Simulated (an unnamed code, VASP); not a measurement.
# WS2 (Tungstenite) in two plane-wave programs

Aim: how closely do two programs agree when they are given the same cell, functional and k mesh? The cell is taken from a series of runs on this material, whose earlier steps may have relaxed, scaled, displaced or heated it; both programs get it as it stands.

Program: the unnamed code. Level of theory: plane waves, with VASP 6.6.1 beside it; r2SCAN, r2SCAN with rVV10 and r2SCAN with D4. Results are calculated unless marked as measured.

## (1) Set-up

It takes space group P6_3/mmc (No. 194, hexagonal). Conventional cell: a = 3.180 Å, b = 3.180 Å, c = 11.600 Å, α = 90.00°, β = 90.00°, γ = 120.00°. W has 6 S at 2.41 Å nearest. Nearest to S lie 3 W at 2.41 Å. Farther neighbours and most contacts between anions are not listed.

## (2) the unnamed code: single point, r2SCAN

Unnamed-code runs on PAW files that the input asks for by source.

With cell and atoms fixed, the geometry can't cause a difference; cores, projectors, grids and the points listed under the comparison can.

Contents of input.yaml:

```yaml
crystal:
  lattice:
    - [3.18, 0.0, 0.0]
    - [-1.59, 2.753960784, 0.0]
    - [0.0, 0.0, 11.6]
  atoms:
    - { symbol: W, position: [0.3333333333, 0.6666666667, 0.2887931034] }
    - { symbol: W, position: [0.6666666667, 0.3333333333, 0.7887931034] }
    - { symbol: S, position: [0.3333333333, 0.6666666667, 0.6540948276] }
    - { symbol: S, position: [0.6666666667, 0.3333333333, 0.1540948276] }
    - { symbol: S, position: [0.3333333333, 0.6666666667, 0.9234913793] }
    - { symbol: S, position: [0.6666666667, 0.3333333333, 0.4234913793] }
kpoints:
  mp_grid: { grid: [12, 12, 2] }
hamiltonian:
  xc: r2scan
  pseudopotentials: { kind: paw, source: dft }
scf:
  occupations: { method: fixed }
  n_extra_bands: 6
  convergence: { dr2_threshold: 1.0e-09 }
output:
  eigenvalues: true
  forces: true
  stress: true
```

Started as:

```bash
$ dft run input.yaml --threads 16 --pin off --max-ram 73728MiB --backend cpu --events-out ev --progress --plain --runs-dir out
```

Numbers of over 12 decimals in the logs are rounded to 6 here.

Output:

```text
Warning: output.stress: scf.convergence.dr2_threshold = 1e-9 eV is looser than the 6e-10 eV advised for a printed stress (1e-10 eV for each atom of the cell: 6). What an SCF threshold leaves in a stress goes as its square root, and in the free energy as the threshold itself, and one threshold admits the most on a small cell: [figures from the program's tests cut] Set scf.convergence.dr2_threshold to 6e-10 eV or tighter. The threshold is an SCF's pass mark: one that does not reach it within its budget of iterations ends unconverged, or closes short of it on a stop that the run arms, and scf.convergence.dr2_threshold's page says what that costs each kind of run
scf.n_extra_bands = 6 over 40 filled bands (N_el = 80.0): the run solves 46 bands
Engine: dft, aarch64-unknown-linux-gnu
Pseudopotentials: kind: paw
Pseudopotential: W, paw, valence charge 28, recommended cutoff 950 eV (meta_gga), W.paw
Pseudopotential: S, paw, valence charge 6, recommended cutoff 510 eV (normal), S.paw
Functional definition: r2SCAN
  parameter k0 = 0.174
  parameter k1 = 0.065
  parameter a1 = 4.9479
  exchange = r2scan_x(k0 = k0, k1 = k1, a1 = a1)
  correlation = r2scan_c
Crystal: 6 atoms, lattice volume = 101.588 Å³
Basis set: ecut = 950 eV, 6629 PW (Γ), exchange–correlation on 144×144×540 points (64 copies of the dense FFT grid, shifted against one another)
Bands: 46, of which v1, the nominal top of the filled ones, is band 40 counted from 1 (39 counted from 0)
Symmetry: 24 space group operations
Space group: P63/mmc (ITA 194), of the structure as read, at distance tolerance 4.7e-5 Å
k-points: 38 of 288
Non-local potential: W, projectors of the file, l = 0: 3, l = 1: 3, l = 2: 2, l = 3: 3
Non-local potential: S, projectors of the file, l = 0: 2, l = 1: 2, l = 2: 2
PAW form: soft (Blöchl's): semilocal exchange-correlation on the pseudo side does not see the compensation charge
PAW frozen core: W, regenerated for the run's functional (the file was generated under x = pbe(κ = 0.804, μ = 0.219515), c = pbe(β = 0.066725))
PAW frozen core: S, regenerated for the run's functional (the file was generated under x = pbe(κ = 0.804, μ = 0.219515), c = pbe(β = 0.066725))
PAW one-centre angular grid: W, 974 points (default); XC on 224 Gauss nodes
PAW one-centre angular grid: S, 302 points (default); XC on 160 Gauss nodes
Initial density: superposition of atomic densities (chi_scale 0.1, normalization cell, long waves kept (reshape's long-wave potential 0.03 eV rms))
Initial wavefunctions: pseudopotential atomic-orbital guess
Functional: x = r2scan, c = r2scan; τ floored in thin density (d = 2e-4 eV/Å³)
SCF iter   1: F=—  HF=-39413.029401 eV  |F-HF|=—  |Δ(HF+E_count)|=         —  Δρ=4.15e-2  dr2=2.95e0  dr2_τ=2.06e-1  ethr=3.10e-3  ⟨swp⟩=5.1  Hψ=6455  notcnv=0  defer=66
preconditioner: auto → Resta (q_TF=auto, 2.622 Å⁻¹)  ε∞=7.2  [insulator: Δε(μ)=0.504 eV  Ē_g=8.892 eV  n_scr=38 (ndim 8)  ℏωp=22.1 eV  f_vac=0.007  ε∞_Penn≈7.2]
SCF iter   2: F=—  HF=-39412.852747 eV  |F-HF|=—  |Δ(HF+E_count)|=   1.77e-1  Δρ=2.63e-2  dr2=8.87e-1  dr2_τ=3.02e-2  ethr=3.10e-3  ⟨swp⟩=2.6  Hψ=2360  notcnv=0  defer=127
SCF iter   3: F=—  HF=-39412.789833 eV  |F-HF|=—  |Δ(HF+E_count)|=   6.29e-2  Δρ=9.46e-3  dr2=1.91e-1  dr2_τ=5.36e-2  ethr=1.11e-3  ⟨swp⟩=4.1  Hψ=3910  notcnv=0  defer=133
SCF iter   4: F=—  HF=-39412.757871 eV  |F-HF|=—  |Δ(HF+E_count)|=   3.20e-2  Δρ=3.55e-3  dr2=1.23e-2  dr2_τ=9.74e-4  ethr=2.39e-4  ⟨swp⟩=4.1  Hψ=3391  notcnv=0  defer=143
SCF iter   5: F=—  HF=-39412.759105 eV  |F-HF|=—  |Δ(HF+E_count)|=   1.23e-3  Δρ=1.14e-3  dr2=1.27e-3  dr2_τ=5.83e-4  ethr=1.54e-5  ⟨swp⟩=2.6  Hψ=3243  notcnv=0  defer=149
SCF iter   6: F=—  HF=-39412.758627 eV  |F-HF|=—  |Δ(HF+E_count)|=   4.78e-4  Δρ=4.75e-4  dr2=1.80e-4  dr2_τ=3.45e-5  ethr=1.59e-6  ⟨swp⟩=2.0  Hψ=3291  notcnv=0  defer=150
SCF iter   7: F=—  HF=-39412.758657 eV  |F-HF|=—  |Δ(HF+E_count)|=   3.00e-5  Δρ=1.86e-4  dr2=3.64e-5  dr2_τ=6.13e-6  ethr=2.25e-7  ⟨swp⟩=3.0  Hψ=3984  notcnv=0  defer=139
SCF iter   8: F=—  HF=-39412.758674 eV  |F-HF|=—  |Δ(HF+E_count)|=   1.72e-5  Δρ=2.73e-5  dr2=8.07e-7  dr2_τ=3.69e-8  ethr=4.55e-8  ⟨swp⟩=2.1  Hψ=2452  notcnv=0  defer=134
SCF iter   9: F=—  HF=-39412.758547 eV  |F-HF|=—  |Δ(HF+E_count)|=   1.27e-4  Δρ=3.77e-6  dr2=1.61e-8  dr2_τ=5.28e-9  ethr=1.01e-9  ⟨swp⟩=2.0  Hψ=2673  notcnv=0  defer=80
SCF iter  10: F=-39412.758547 eV  HF=-39412.758547 eV  |F-HF|=2.47e-10  |Δ(HF+E_count)|=   9.82e-9  Δρ=7.65e-7  dr2=3.62e-10  dr2_τ=1.27e-10  ethr=1.25e-12  ⟨swp⟩=13.6  Hψ=12379  notcnv=0
SCF 1 converged in 10 iterations: F = -39412.758547 eV  dr2 = 3.62e-10
  greatest PAW one-centre occupation: 0.999 electrons in one spin orbital (limit 2), on the W atom at site 1 (counted from 0), in its partial waves of l = 0
SCF converged after 10 iterations
Free energy (F): -39412.758547 eV
Harris-Foulkes:  -39412.758547 eV  (|F-HF|=2.47e-10)
Internal energy: -39412.758547 eV  (E = F + TS)
E sigma→0 (E₀):  -39412.758547 eV
Fermi energy:    14.351133 eV
--- Per-component energies (eV) ---
  E_band       = -714.851373
  E_kinetic    = 1976.948169
  E_local      = -26571.830021  (includes V_loc(G=0)·N_el)
  E_nonlocal   = 3545.669570
  E_hartree    = 9635.658817
  E_xc         = -829.598062
  E_vxc        = -1074.171167  (∫ρ·V_xc dr)
  E_paw        = -17577.778466  (= ΣΔE_a)
  E_vpaw       = 2071.536032  (= ΣTr[D̂ρ^β])
  E_aug_tail   = -0.000115  (compensation charges beyond the density's cutoff)
  E_vtau       = 65.678969  (kinetic-family band-sum trace: ∫τ·v_τ [+ j·A + Jᵃ·Aᵃ] dr)
  E_ewald      = -9590.361412
  E_core_change = -1.467027  (= ΣΔE_core)
  E_smearing   = -0.000000  (= −TS)
  E_closure    = 0.000000  (closes the sum)
  Σ components = -39412.758547   (vs F -39412.758547, Δ=0.00e0)
--- Forces (eV/Å), atoms counted from 1 ---
  atom   1  W      0.00000000    -0.00000000     0.00000000
  atom   2  W      0.00000000     0.00000000     0.00000000
  atom   3  S      0.00000000     0.00000000     0.44058540
  atom   4  S     -0.00000000    -0.00000000     0.44058540
  atom   5  S      0.00000000     0.00000000    -0.44058540
  atom   6  S     -0.00000000    -0.00000000    -0.44058540
  max |Σ_I F_I| component: 8.79e-17 eV/Å
--- Stress (GPa, compression-positive) ---
        0.670352       0.000000       0.000000
        0.000000       0.670352       0.000000
        0.000000       0.000000       4.935827
  P = ⅓ Tr σ = 2.0922 GPa (20.922 kbar)
--- Band table (eV; the first three rows and the last of 38) ---
  k-point 0: bands = [... 36 lower, 11.6710, 12.9085, 13.1305, 14.3511, 16.3520, 16.3520, 16.4192, 16.4192, ... 2 higher]
  k-point 1: bands = [... 36 lower, 11.6037, 11.6037, 14.0836, 14.0836, 16.3772, 16.3772, 16.3772, 16.3772, ... 2 higher]
  k-point 2: bands = [... 36 lower, 11.6943, 12.9180, 13.1084, 13.9903, 16.2282, 16.3494, 16.3829, 16.4434, ... 2 higher]
  k-point 37: bands = [... 36 lower, 10.8188, 10.8188, 13.3209, 13.3209, 15.3091, 15.3091, 16.7802, 16.7802, ... 2 higher]
```

Elapsed: 5.1 s, on 16 threads of Arm Neoverse V2, shared host; peak memory 2.5 GiB.

The run ends at a pressure of 2.09 GPa, with forces up to 0.44 eV/Å.

## (3) VASP: single point, r2SCAN

The same cell, functional and mesh now go to VASP, with its own data sets.

Lines of VASP's logs that name or quote its potential files are left out.

Contents of INCAR:

```
SYSTEM = WS2
PREC = Accurate
ENCUT = 660
EDIFF = 1E-06
NELM = 120
ISMEAR = 0
SIGMA = 0.01
LREAL = .FALSE.
ALGO = Normal
METAGGA = R2SCAN
LASPH = .TRUE.
NBANDS = 24
LORBIT = 11
LWAVE = .FALSE.
LCHARG = .FALSE.
ISIF = 2
GGA_COMPAT = .FALSE.
EFERMI = MIDGAP
LMIXTAU = .TRUE.
KPAR = 2
```

Contents of POSCAR:

```
WS2
1.0
    3.1800000000      0.0000000000      0.0000000000
   -1.5900000000      2.7539607840      0.0000000000
    0.0000000000      0.0000000000     11.6000000000
W S
2 4
Direct
    0.3333333332      0.6666666668      0.2887931034
    0.6666666666      0.3333333334      0.7887931034
    0.3333333332      0.6666666668      0.6540948276
    0.6666666666      0.3333333334      0.1540948275
    0.3333333332      0.6666666668      0.9234913792
    0.6666666666      0.3333333334      0.4234913792
```

Contents of KPOINTS:

```
Automatic mesh
0
Gamma
12 12 2
0 0 0
```

Potentials, in the order of the species: W and S (PBE family, release 64).

Started as:

```bash
$ mpirun -np 2 vasp_std
```

Output:

```text
[banner, memory and clock lines left out]
running    2 mpi-ranks, on    1 nodes
 distrk:  each k-point on    1 cores,    2 groups
 distr:  one band on    1 cores,    1 groups

 POSCAR found type information on POSCAR W S
 POSCAR found :  2 types and       6 ions
|                                                                             |
|               ----> ADVICE to this user running VASP <----                  |
|                                                                             |
|     You enforced a specific xc type in the INCAR file but a different       |
|     [... a line on the potential file left out ...]
|     I HOPE YOU KNOW WHAT YOU ARE DOING!                                     |
|                                                                             |

 LDA part: xc-table for (None), standard interpolation
 POSCAR, INCAR and KPOINTS ok, starting setup
 FFT: planning ... GRIDC
 FFT: planning ... GRID_SOFT
 FFT: planning ... GRID
 WAVECAR not read
 entering main loop
       N       E                     dE             d eps       ncg     rms          rms(c)
DAV:   1     0.130726390146E+03    0.13073E+03   -0.19317E+04  1824   0.167E+03
DAV:   2    -0.127251738258E+03   -0.25798E+03   -0.24830E+03  2400   0.333E+02
DAV:   3    -0.146471568447E+03   -0.19220E+02   -0.19051E+02  2480   0.818E+01
DAV:   4    -0.146928769360E+03   -0.45720E+00   -0.45586E+00  2432   0.142E+01
DAV:   5    -0.146942525671E+03   -0.13756E-01   -0.13748E-01  2496   0.214E+00    0.364E+01
DAV:   6    -0.145282783530E+03    0.16597E+01   -0.11864E+01  2592   0.180E+01    0.199E+01
DAV:   7    -0.140082252656E+03    0.52005E+01   -0.41145E+00  2488   0.134E+01    0.103E+01
DAV:   8    -0.139684280516E+03    0.39797E+00   -0.85884E-01  2576   0.657E+00    0.638E-01
DAV:   9    -0.139825130090E+03   -0.14085E+00   -0.20981E-01  2328   0.363E+00    0.648E-01
DAV:  10    -0.140102813330E+03   -0.27768E+00   -0.81828E-02  2104   0.245E+00    0.444E-01
DAV:  11    -0.140088851660E+03    0.13962E-01   -0.75873E-03  2344   0.726E-01    0.304E-01
DAV:  12    -0.140109198327E+03   -0.20347E-01   -0.18834E-02  2168   0.111E+00    0.149E-01
DAV:  13    -0.140112417966E+03   -0.32196E-02   -0.14610E-03  2280   0.303E-01    0.941E-02
DAV:  14    -0.140112318689E+03    0.99276E-04   -0.55227E-04  2328   0.185E-01    0.312E-02
DAV:  15    -0.140112593902E+03   -0.27521E-03   -0.17515E-04  2240   0.111E-01    0.155E-02
DAV:  16    -0.140112602183E+03   -0.82817E-05   -0.33134E-05  2288   0.649E-02    0.165E-02
DAV:  17    -0.140112614119E+03   -0.11936E-04   -0.28427E-05  2176   0.520E-02    0.965E-03
DAV:  18    -0.140112616375E+03   -0.22556E-05   -0.71628E-06  2248   0.310E-02    0.697E-03
DAV:  19    -0.140112618014E+03   -0.16386E-05   -0.10654E-06  1488   0.729E-03    0.439E-03
DAV:  20    -0.140112618146E+03   -0.13230E-06   -0.62930E-07  1336   0.721E-03
   1 F= -.14011262E+03 E0= -.14011262E+03  d E =0.000000E+00
```

OUTCAR, selected parts (step 3):

```text
ion  position               nearest neighbor table
   1  0.333  0.667  0.289-   6 2.41   6 2.41   6 2.41   4 2.41   4 2.41   4 2.41
   2  0.667  0.333  0.789-   5 2.41   3 2.41   5 2.41   3 2.41   5 2.41   3 2.41
   3  0.333  0.667  0.654-   2 2.41   2 2.41   2 2.41
   4  0.667  0.333  0.154-   1 2.41   1 2.41   1 2.41
   5  0.333  0.667  0.923-   2 2.41   2 2.41   2 2.41
   6  0.667  0.333  0.423-   1 2.41   1 2.41   1 2.41

  LATTYP: Found a hexagonal cell.
 ALAT       =     3.1800000000
 C/A-ratio  =     3.6477987421

 Subroutine GETGRP returns: Found 24 space group operations
 (whereof  6 operations were pure point group operations)

The static configuration has the point symmetry C_3v.
 The point group associated with its full space group is D_6h.

 Found     38 irreducible k-points:

   k-points           NKPTS =     38   k-points in BZ     NKDIM =     38   number of bands    NBANDS=     24

   dimension x,y,z NGX =    28 NGY =   28 NGZ =   98
   dimension x,y,z NGXF=    56 NGYF=   56 NGZF=  196

   ENCUT  =  660.0 eV  48.51 Ry    6.96 a.u.   6.66  6.66 24.30*2*pi/ulx,y,z

   NELECT =      36.0000    total number of electrons

 k-points in reciprocal lattice and weights: Automatic mesh
   0.00000000  0.00000000  0.00000000       0.003
   0.08333333  0.00000000  0.00000000       0.021
   0.16666667 -0.00000000  0.00000000       0.021
   0.25000000  0.00000000  0.00000000       0.021
   0.33333333  0.00000000  0.00000000       0.021
   0.41666667 -0.00000000  0.00000000       0.021
   0.50000000  0.00000000  0.00000000       0.010
   0.08333333  0.08333333  0.00000000       0.021
   0.16666667  0.08333333  0.00000000       0.042
[...]
0.33333333  0.25000000  0.50000000       0.042
   0.33333333  0.33333333  0.50000000       0.007

 average (electrostatic) potential at core
       1 -45.1488       2 -45.1488       3 -88.2309       4 -88.2309       5 -88.2309
       6 -88.2309

 E-fermi :   7.4703

 k-point     1 :       0.0000    0.0000    0.0000
  band No.  band energies     occupation
    ...
     14       4.4402      2.00000
     15       4.4402      2.00000
     16       5.6673      2.00000
     17       5.9111      2.00000
     18       7.0875      2.00000
     19       9.1105      0.00000
     20       9.1105      0.00000
     21       9.1713      0.00000
     22       9.1713      0.00000
     23       9.1942      0.00000
    ...

 k-point     2 :       0.0833    0.0000    0.0000
  band No.  band energies     occupation
    ...
     14       4.2600      2.00000
     15       4.4663      2.00000
     16       5.6761      2.00000
     17       5.8833      2.00000
     18       6.7314      2.00000
     19       8.9859      0.00000
     20       9.1046      0.00000
     21       9.1389      0.00000
     22       9.1979      0.00000
     23       9.2502      0.00000
    ...

 k-point     3 :       0.1667   -0.0000    0.0000
  band No.  band energies     occupation
    ...
     14       3.8353      2.00000
     15       4.3783      2.00000
     16       5.5592      2.00000
     17       5.6144      2.00000
     18       5.9292      2.00000
     19       8.6031      0.00000
     20       8.7374      0.00000
     21       9.0923      0.00000
     22       9.2271      0.00000
     23       9.3328      0.00000
    ...

  Total       -0.1278408     -0.1278408      2.6809990     -0.0000000     -0.0000000     -0.0000000
  in kB       -2.0162172     -2.0162172     42.2828624     -0.0000000     -0.0000000     -0.0000000
  external PRESSURE =      12.7501427 kB  Pullay stress =       0.0000000 kB

  energy-cutoff  :      660.00
  volume of cell :      101.59
      direct lattice vectors                 reciprocal lattice vectors
     3.180000000  0.000000000  0.000000000     0.314465409  0.181556688  0.000000000
    -1.590000000  2.753960784  0.000000000     0.000000000  0.363113377  0.000000000
     0.000000000  0.000000000 11.600000000     0.000000000  0.000000000  0.086206897

 POSITION                                       TOTAL-FORCE (eV/Angst)
 -----------------------------------------------------------------------------------
     -0.00000      1.83597      3.35000         0.000000      0.000000      0.000000
      1.59000      0.91799      9.15000         0.000000     -0.000000      0.000000
     -0.00000      1.83597      7.58750        -0.000000      0.000000      0.504502
      1.59000      0.91799      1.78750         0.000000     -0.000000      0.504502
     -0.00000      1.83597     10.71250        -0.000000      0.000000     -0.504502
      1.59000      0.91799      4.91250         0.000000     -0.000000     -0.504502
 -----------------------------------------------------------------------------------
    total drift:                                0.000001     -0.000001      0.000013

  FREE ENERGIE OF THE ION-ELECTRON SYSTEM (eV)
  ---------------------------------------------------
  free  energy   TOTEN  =      -140.1126181459 eV

  energy  without entropy=     -140.1126181459  energy(sigma->0) =     -140.11261815

 total charge
# of ion       s       p       d       tot
------------------------------------------
    1        0.542   0.711   4.245   5.498
    2        0.542   0.711   4.245   5.498
    3        1.355   2.383   0.000   3.738
    4        1.355   2.383   0.000   3.738
    5        1.355   2.383   0.000   3.738
    6        1.355   2.383   0.000   3.738
--------------------------------------------------
tot          6.502  10.954   8.490  25.946

[... 3 further parts left out ...]
```

This run has no spin polarisation, so a moment on W, if there is one, isn't seen. The data set W keeps the semicore shell frozen, which is cheaper and a little less accurate.

## (4) Side by side

Known differences besides the potentials themselves: VASP keeps PBE cores, the unnamed code makes them for the functional; fixed occupations in the unnamed code, narrow Gaussian smearing in VASP; the data sets hold 80 valence electrons in the unnamed code (on PAW files that the input asks for by source) and 36 in VASP; the cutoff is 950 eV in the unnamed code and 660 eV in VASP. Total energies have different zeros and are not compared.

Both answers:

```tsv
quantity	unnamed code	VASP	difference
pressure (GPa)	2.09	1.28	+0.82
gap on the k mesh (eV)	0.746	0.766	-0.020
```

Forces (eV/Å; atoms numbered as in POSCAR):

```tsv
atom	unnamed code x, y, z	VASP x, y, z
W1	0.000, 0.000, 0.000	0.000, 0.000, 0.000
W2	0.000, 0.000, 0.000	0.000, 0.000, 0.000
S3	0.000, 0.000, 0.441	0.000, 0.000, 0.505
S4	0.000, 0.000, 0.441	0.000, 0.000, 0.505
S5	0.000, 0.000, -0.441	0.000, 0.000, -0.505
S6	0.000, 0.000, -0.441	0.000, 0.000, -0.505
```

The forces differ by 30 meV/Å r.m.s., which is 12.7 % of the r.m.s. force of 0.238 eV/Å (both taken over all components). A gap on the mesh is an upper bound, since the band edges may lie between its points; neither run holds spin-orbit coupling, which can move the band edges of a compound of W.

## (5) What the set-up changes

Further runs change the set-up of one program: the unnamed code's method, potentials or start, or VASP's data sets, cutoff or form of LDA. The table gives the unnamed code less VASP for each quantity, since a change that brings one quantity closer may part another.

```tsv
run	r.m.s. force difference (meV/Å)	pressure (GPa)	gap on the k mesh (eV)
as above	30	0.82	-0.020
VASP with the data sets W_sv and S and a cutoff of 550 eV	6.3	-0.14	-0.016
```

[end of part 1 of 2]

[Lines on the potential files, build, host, timing and source positions are cut from VASP's logs without a mark.]

[Logs are printed without paths, hosts, clocks, repeated set-up lines and the standing remarks that a program may print on its own settings, such as how far it seeks lower states.]

[Hosts, paths, dates, database ids (printed as entryN), source tags and the programs' standing remarks are cut or masked in the printed files.]

[VASP runs that did not converge can be left out without a line of their own.]
